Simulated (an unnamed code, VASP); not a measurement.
# NaCl in two plane-wave programs

Wanted: the spread between two codes on one cell, functional and k mesh.

Program: the unnamed code. Level of theory: plane waves, with VASP 6.6.1 beside it; single point at r2SCAN and single point at PBE. Results are calculated unless marked as measured.

The database entry behind the starting cell differs from later determinations by our own check (an axis about 0.4 % short against later determinations), so it need not match the best structure at ambient conditions.

**1. Set-up**

The structure is cubic, space group Fm-3m (No. 225). Conventional cell: a = 5.505 Å, b = 5.505 Å, c = 5.505 Å, α = 90.00°, β = 90.00°, γ = 90.00°. Nearest to Cl lie 6 Na at 2.75 Å. Nearest to Na lie 6 Cl at 2.75 Å. Farther neighbours and most contacts between anions are not listed.

**2. The unnamed code: single point, r2SCAN**

The unnamed code runs on its default PAW (the set named soft_2) files.

A single point gives forces, pressure and levels at one fixed geometry, so differences don't come from the geometry; what else differs is listed under the comparison.

input.yaml

```yaml
crystal:
  lattice:
    - [0.0, 2.7526369655, 2.7526369655]
    - [2.7526369655, 0.0, 2.7526369655]
    - [2.7526369655, 2.7526369655, 0.0]
  atoms:
    - { symbol: Cl, position: [0.5, 0.5, 0.5] }
    - { symbol: Na, position: [0.0, 0.0, 0.0] }
hamiltonian:
  xc: r2scan
  pseudopotentials: { kind: paw }
kpoints:
  mp_grid: { grid: [4, 4, 4] }
scf:
  occupations: { method: gaussian, width: 0.05 }
  n_extra_bands: 4
output:
  forces: true
  stress: true
  eigenvalues: true
```

Started as:

```bash
dft run input.yaml --threads 2 --pin off --max-ram 4608MiB --backend cpu --events-out ev --progress --plain --runs-dir out
```

Numbers of over 12 decimals in the logs are rounded to 6 here.

Log:

```text
scf.n_extra_bands = 4 over 8 filled bands (N_el = 16.0): the run solves 12 bands
Engine: dft, x86_64-unknown-linux-gnu
Pseudopotentials: kind: paw
Pseudopotential: Cl, paw, valence charge 7, recommended cutoff 500 eV (meta_gga), Cl.paw
Pseudopotential: Na, paw, valence charge 9, recommended cutoff 500 eV (meta_gga), Na.paw
Functional definition: r2SCAN
  parameter k0 = 0.174
  parameter k1 = 0.065
  parameter a1 = 4.9479
  exchange = r2scan_x(k0 = k0, k1 = k1, a1 = a1)
  correlation = r2scan_c
Crystal: 2 atoms, lattice volume = 41.714 Å³
Basis set: ecut = 500 eV, 1067 PW (Γ), exchange–correlation on 120×120×120 points (64 copies of the dense FFT grid, shifted against one another)
Bands: 12, of which v1, the nominal top of the filled ones, is band 8 counted from 1 (7 counted from 0)
Symmetry: 48 space group operations
Space group: Fm-3m (ITA 225), of the structure as read, at distance tolerance 3.5e-5 Å
k-points: 8 of 64
Non-local potential: Cl, projectors of the file, l = 0: 2, l = 1: 2, l = 2: 2
Non-local potential: Na, projectors of the file, l = 0: 3, l = 1: 2, l = 2: 1
PAW form: soft (Blöchl's): semilocal exchange-correlation on the pseudo side does not see the compensation charge
PAW frozen core: Cl, regenerated for the run's functional (the file was generated under x = pbe(κ = 0.804, μ = 0.219515), c = pbe(β = 0.066725))
PAW frozen core: Na, regenerated for the run's functional (the file was generated under x = pbe(κ = 0.804, μ = 0.219515), c = pbe(β = 0.066725))
PAW one-centre angular grid: Cl, 302 points (default); XC on 160 Gauss nodes
PAW one-centre angular grid: Na, 302 points (default); XC on 339 of its mesh's 2595 points in the sphere
Initial density: superposition of atomic densities (neutral atoms: chi_scale 0, normalization atom), corrected by the library's trained network
Initial wavefunctions: pseudopotential atomic-orbital guess
Functional: x = r2scan, c = r2scan; τ floored in thin density (d = 2e-4 eV/Å³)
SCF iter   1: F=—  HF=-2576.302942 eV  |F-HF|=—  |Δ(HF+E_count)|=         —  Δρ=7.42e-3  dr2=1.00e-2  dr2_τ=2.38e-3  ethr=1.77e-3  ⟨swp⟩=5.6  Hψ=567  notcnv=0
preconditioner: auto → none  [insulator: Δε(μ)=6.190 eV  Ē_g=22.456 eV  σ=0.050 eV  W_gap=1.00  n_scr=14 (ndim 8)  ℏωp=21.5 eV  f_vac=0.017  D(μ)=0.00/eV (n_scr^D=0)  ε∞_Penn≈1.9]
SCF iter   2: F=—  HF=-2576.313425 eV  |F-HF|=—  |Δ(HF+E_count)|=   1.05e-2  Δρ=2.06e-3  dr2=9.48e-4  dr2_τ=2.20e-4  ethr=6.27e-5  ⟨swp⟩=2.0  Hψ=256  notcnv=0
SCF iter   3: F=—  HF=-2576.313474 eV  |F-HF|=—  |Δ(HF+E_count)|=   4.89e-5  Δρ=6.60e-4  dr2=1.04e-4  dr2_τ=2.27e-5  ethr=5.93e-6  ⟨swp⟩=2.1  Hψ=128  notcnv=0
SCF iter   4: F=—  HF=-2576.313484 eV  |F-HF|=—  |Δ(HF+E_count)|=   9.34e-6  Δρ=2.92e-4  dr2=1.30e-5  dr2_τ=1.51e-6  ethr=6.47e-7  ⟨swp⟩=2.0  Hψ=132  notcnv=0
SCF iter   5: F=—  HF=-2576.313500 eV  |F-HF|=—  |Δ(HF+E_count)|=   1.61e-5  Δρ=1.13e-5  dr2=3.56e-8  dr2_τ=6.22e-9  ethr=8.13e-8  ⟨swp⟩=2.8  Hψ=160  notcnv=0
SCF iter   6: F=-2576.313500 eV  HF=-2576.313500 eV  |F-HF|=9.86e-10  |Δ(HF+E_count)|=   1.01e-8  Δρ=2.76e-6  dr2=2.71e-9  dr2_τ=2.99e-10  ethr=2.22e-10  ⟨swp⟩=2.0  Hψ=319  notcnv=0
SCF 1 converged in 6 iterations: F = -2576.313500 eV  dr2 = 2.71e-9
  greatest PAW one-centre occupation: 1.000 electrons in one spin orbital (limit 2), on the Na atom at site 1 (counted from 0), in its partial waves of l = 0
SCF converged after 6 iterations
Free energy (F): -2576.313500 eV
Harris-Foulkes:  -2576.313500 eV  (|F-HF|=9.86e-10)
Internal energy: -2576.313500 eV  (E = F + TS)
E sigma→0 (E₀):  -2576.313500 eV
Fermi energy:    4.364551 eV
--- Per-component energies (eV) ---
  E_band       = -241.019316
  E_kinetic    = 283.482349
  E_local      = -1495.854725  (includes V_loc(G=0)·N_el)
  E_nonlocal   = 144.327116
  E_hartree    = 527.399413
  E_xc         = -142.078833
  E_vxc        = -191.580931  (∫ρ·V_xc dr)
  E_paw        = -934.362796  (= ΣΔE_a)
  E_vpaw       = -48.245593  (= ΣTr[D̂ρ^β])
  E_aug_tail   = 0.000022  (compensation charges beyond the density's cutoff)
  E_vtau       = 12.053937  (kinetic-family band-sum trace: ∫τ·v_τ [+ j·A + Jᵃ·Aᵃ] dr)
  E_ewald      = -959.063372
  E_core_change = -0.162674  (= ΣΔE_core)
  E_smearing   = -0.000000  (= −TS)
  E_closure    = -0.000000  (closes the sum)
  Σ components = -2576.313500   (vs F -2576.313500, Δ=0.00e0)
--- Forces (eV/Å), atoms counted from 1 ---
  atom   1  Cl     0.00000000    -0.00000000     0.00000000
  atom   2  Na    -0.00000000     0.00000000    -0.00000000
  max |Σ_I F_I| component: 3.24e-30 eV/Å
--- Stress (GPa, compression-positive) ---
        1.761762       0.000000       0.000000
        0.000000       1.761762       0.000000
       -0.000000       0.000000       1.761762
  P = ⅓ Tr σ = 1.7618 GPa (17.618 kbar)
--- Band table (eV; the first three rows and the last of 8) ---
  k-point 0: bands = [... 4 lower, -12.1349, 1.2575, 1.2575, 1.2575, 7.4712, 13.0348, 13.0348, 13.0348]
  k-point 1: bands = [... 4 lower, -11.9305, 0.0423, 1.0945, 1.0945, 8.9392, 12.1314, 13.4342, 13.4342]
  k-point 2: bands = [... 4 lower, -11.7120, -0.9026, 0.9419, 0.9419, 9.3091, 13.0752, 13.0752, 13.4966]
  k-point 7: bands = [... 4 lower, -11.6351, -0.0998, -0.0998, 0.4032, 11.2399, 11.8004, 11.8004, 13.8233]
```

The job ended after 0.82 s (2 threads of Intel Xeon at 2.60GHz (Ice Lake), shared host; peak memory 0.43 GiB; 1.4 s of CPU time).

Reading the cycles: dr2 is the Hartree energy of the density residual (eV), the measure of convergence; HF is the Harris–Foulkes estimate of the energy, which meets the free energy F at convergence.

The run ends at a pressure of 1.76 GPa.

**3. VASP: single point, r2SCAN**

The same cell, functional, mesh and smearing now go to VASP, with its own data sets and cutoff.

Lines of VASP's logs that name or quote its potential files are left out.

INCAR

```
SYSTEM = NaCl
PREC = Accurate
ENCUT = 420
EDIFF = 1E-06
NELM = 100
ISMEAR = 0
SIGMA = 0.05
LREAL = .FALSE.
ALGO = Normal
METAGGA = R2SCAN
LASPH = .TRUE.
NBANDS = 14
LWAVE = .FALSE.
LCHARG = .FALSE.
KPAR = 8
```

POSCAR

```
NaCl
1.0
    0.0000000000      2.7526369655      2.7526369655
    2.7526369655      0.0000000000      2.7526369655
    2.7526369655      2.7526369655      0.0000000000
Cl Na
1 1
Direct
    0.5000000000      0.5000000000      0.5000000000
    0.0000000000      0.0000000000      0.0000000000
```

KPOINTS

```
Automatic mesh
0
Gamma
4 4 4
0 0 0
```

The projector-augmented-wave data sets are Cl_GW and Na_sv_GW (PBE family, release 64).

Started as:

```bash
mpirun -np 8 vasp_std
```

Log:

```text
[banner, memory and clock lines left out]
running    8 mpi-ranks, on    1 nodes
 distrk:  each k-point on    1 cores,    8 groups
 distr:  one band on    1 cores,    1 groups

 POSCAR found type information on POSCAR ClNa
 POSCAR found :  2 types and       2 ions
|                                                                             |
|           W    W    AA    RRRRR   N    N  II  N    N   GGGG   !!!           |
|           W    W   A  A   R    R  NN   N  II  NN   N  G    G  !!!           |
|           W    W  A    A  R    R  N N  N  II  N N  N  G       !!!           |
|           W WW W  AAAAAA  RRRRR   N  N N  II  N  N N  G  GGG   !            |
|           WW  WW  A    A  R   R   N   NN  II  N   NN  G    G                |
|           W    W  A    A  R    R  N    N  II  N    N   GGGG   !!!           |
|                                                                             |
|     For optimal performance we recommend to set                             |
|       NCORE = 2 up to number-of-cores-per-socket                            |
|     NCORE specifies how many cores store one orbital (NPAR=cpu/NCORE).      |
|     This setting can greatly improve the performance of VASP for DFT.       |
|     The default, NCORE=1 might be grossly inefficient on modern             |
|     multi-core architectures or massively parallel machines. Do your        |
|     Unfortunately you need to use the default for GW and RPA                |
|     calculations (for HF NCORE is supported but not extensively tested      |
|     yet).                                                                   |
|                                                                             |

|                                                                             |
|               ----> ADVICE to this user running VASP <----                  |
|                                                                             |
|     You enforced a specific xc type in the INCAR file but a different       |
|     [... a line on the potential file left out ...]
|     I HOPE YOU KNOW WHAT YOU ARE DOING!                                     |
|                                                                             |

 LDA part: xc-table for (None), standard interpolation
 POSCAR, INCAR and KPOINTS ok, starting setup
 FFT: planning ... GRIDC
 FFT: planning ... GRID_SOFT
 FFT: planning ... GRID
 WAVECAR not read
 entering main loop
       N       E                     dE             d eps       ncg     rms          rms(c)
DAV:   1     0.110545859250E+03    0.11055E+03   -0.73881E+03   224   0.971E+02
DAV:   2    -0.127488609269E+02   -0.12329E+03   -0.11736E+03   242   0.309E+02
DAV:   3    -0.184184489971E+02   -0.56696E+01   -0.56207E+01   284   0.650E+01
DAV:   4    -0.185861878855E+02   -0.16774E+00   -0.16766E+00   316   0.113E+01
DAV:   5    -0.185917779301E+02   -0.55900E-02   -0.55900E-02   316   0.189E+00    0.138E+00
DAV:   6    -0.159156865937E+02    0.26761E+01   -0.65164E-01   254   0.105E+01    0.108E+00
DAV:   7    -0.159097755045E+02    0.59111E-02   -0.93301E-02   278   0.356E+00    0.483E-01
DAV:   8    -0.159150547855E+02   -0.52793E-02   -0.32002E-03   296   0.670E-01    0.234E-01
DAV:   9    -0.159177513649E+02   -0.26966E-02   -0.18579E-03   248   0.453E-01    0.238E-02
DAV:  10    -0.159178000172E+02   -0.48652E-04   -0.25119E-04   290   0.247E-01    0.168E-02
DAV:  11    -0.159177416368E+02    0.58380E-04   -0.33856E-05   284   0.917E-02    0.387E-03
DAV:  12    -0.159177257929E+02    0.15844E-04   -0.12760E-06   214   0.196E-02    0.207E-04
DAV:  13    -0.159177266569E+02   -0.86396E-06   -0.17685E-07   166   0.494E-03
   1 F= -.15917727E+02 E0= -.15917727E+02  d E =-.176425E-21
```

Hardware: 8 MPI ranks of AMD EPYC 7R43 (Zen 3), shared host.

OUTCAR, selected parts (step 3):

```text
ion  position               nearest neighbor table
   1  0.500  0.500  0.500-
   2  0.000  0.000  0.000-

  LATTYP: Found a face centered cubic cell.
 ALAT       =     5.5052739310

 Subroutine GETGRP returns: Found 48 space group operations
 (whereof 48 operations were pure point group operations)

The static configuration has the point symmetry O_h .

 Found      8 irreducible k-points:

   k-points           NKPTS =      8   k-points in BZ     NKDIM =      8   number of bands    NBANDS=     14

   dimension x,y,z NGX =    28 NGY =   28 NGZ =   28
   dimension x,y,z NGXF=    56 NGYF=   56 NGZF=   56

   ENCUT  =  420.0 eV  30.87 Ry    5.56 a.u.   6.50  6.50  6.50*2*pi/ulx,y,z

   NELECT =      16.0000    total number of electrons

 k-points in reciprocal lattice and weights: Automatic mesh
   0.00000000  0.00000000  0.00000000       0.016
   0.25000000  0.00000000  0.00000000       0.125
   0.50000000  0.00000000  0.00000000       0.062
   0.25000000  0.25000000  0.00000000       0.094
   0.50000000  0.25000000  0.00000000       0.375
  -0.25000000  0.25000000  0.00000000       0.188
   0.50000000  0.50000000  0.00000000       0.047
  -0.25000000  0.50000000  0.25000000       0.094

 average (electrostatic) potential at core
       1 -86.9591       2 -59.7726

 E-fermi :  -0.6251

 k-point     1 :       0.0000    0.0000    0.0000
  band No.  band energies     occupation
    ...
      4     -22.3150      2.00000
      5     -14.3638      2.00000
      6      -0.9547      2.00000
      7      -0.9547      2.00000
      8      -0.9547      2.00000
      9       5.1087      0.00000
     10      10.8524      0.00000
     11      10.8524      0.00000
     12      10.8524      0.00000
     13      13.1491      0.00000
    ...

 k-point     2 :       0.2500    0.0000    0.0000
  band No.  band energies     occupation
    ...
      4     -22.3157      2.00000
      5     -14.1563      2.00000
      6      -2.1893      2.00000
      7      -1.1160      2.00000
      8      -1.1160      2.00000
      9       6.6459      0.00000
     10       9.8990      0.00000
     11      11.2548      0.00000
     12      11.2552      0.00000
     13      13.1968      0.00000
    ...

 k-point     3 :       0.5000    0.0000    0.0000
  band No.  band energies     occupation
    ...
      4     -22.3167      2.00000
      5     -13.9344      2.00000
      6      -3.1430      2.00000
      7      -1.2674      2.00000
      8      -1.2673      2.00000
      9       7.1258      0.00000
     10      10.8995      0.00000
     11      10.9001      0.00000
     12      11.1173      0.00000
     13      15.4052      0.00000
    ...

  Total        0.3282160      0.3282160      0.3282160      0.0000000      0.0000000      0.0000000
  in kB       12.6064691     12.6064691     12.6064691      0.0000000      0.0000000      0.0000000
  external PRESSURE =      12.6064691 kB  Pullay stress =       0.0000000 kB

  energy-cutoff  :      420.00
  volume of cell :       41.71
      direct lattice vectors                 reciprocal lattice vectors
     0.000000000  2.752636965  2.752636965    -0.181644004  0.181644004  0.181644004
     2.752636965  0.000000000  2.752636965     0.181644004 -0.181644004  0.181644004
     2.752636965  2.752636965  0.000000000     0.181644004  0.181644004 -0.181644004

 POSITION                                       TOTAL-FORCE (eV/Angst)
 -----------------------------------------------------------------------------------
      2.75264      2.75264      2.75264         0.000000     -0.000000      0.000000
      0.00000      0.00000      0.00000        -0.000000      0.000000     -0.000000
 -----------------------------------------------------------------------------------
    total drift:                                0.000000      0.000000      0.000000

  FREE ENERGIE OF THE ION-ELECTRON SYSTEM (eV)
  ---------------------------------------------------
  free  energy   TOTEN  =       -15.9177266569 eV

  energy  without entropy=      -15.9177266569  energy(sigma->0) =      -15.91772666

[... 3 further parts left out ...]
```

The run ends at a pressure of 1.26 GPa.

**4. Differences**

Known differences besides the PAW data sets themselves: VASP keeps PBE cores, the unnamed code makes them for the functional; the cutoff is 500 eV in the unnamed code and 420 eV in VASP. Total energies have different zeros and are not compared.

The two programs side by side:

```
              quantity  unnamed  VASP  difference
gap on the k mesh (eV)   6.214  6.063      +0.150
```

**5. What moves the difference**

The difference is large enough to ask for its cause, so further runs change the set-up of one program at a time, as the table lists.

```
                                        run  difference in gap on the k mesh (eV)
                                   as above                                  0.15
         cores kept as stored, as VASP does                                  0.15
         unnamed's all-electron LAPW method                                  0.15
   unnamed's larger PAW set (cutoff 900 eV)                                  0.15
norm-conserving potentials (cutoff 1250 eV)                                  0.15
```

Wall times of the further runs, in the table's order: the unnamed code 0.79 s, the unnamed code 2 s, the unnamed code 2 s and the unnamed code 2.1 s, on 2 threads of Intel Xeon at 2.60GHz (Ice Lake), shared host.

(Continued in part 2 of 2.)

[Lines on the potential files, build, host, timing and source positions are cut from VASP's logs without a mark.]

[Logs are printed without paths, hosts, clocks, repeated set-up lines and the standing remarks that a program may print on its own settings, such as how far it seeks lower states.]

[Hosts, paths, dates, database ids (printed as entryN), source tags and the programs' standing remarks are cut or masked in the printed files.]
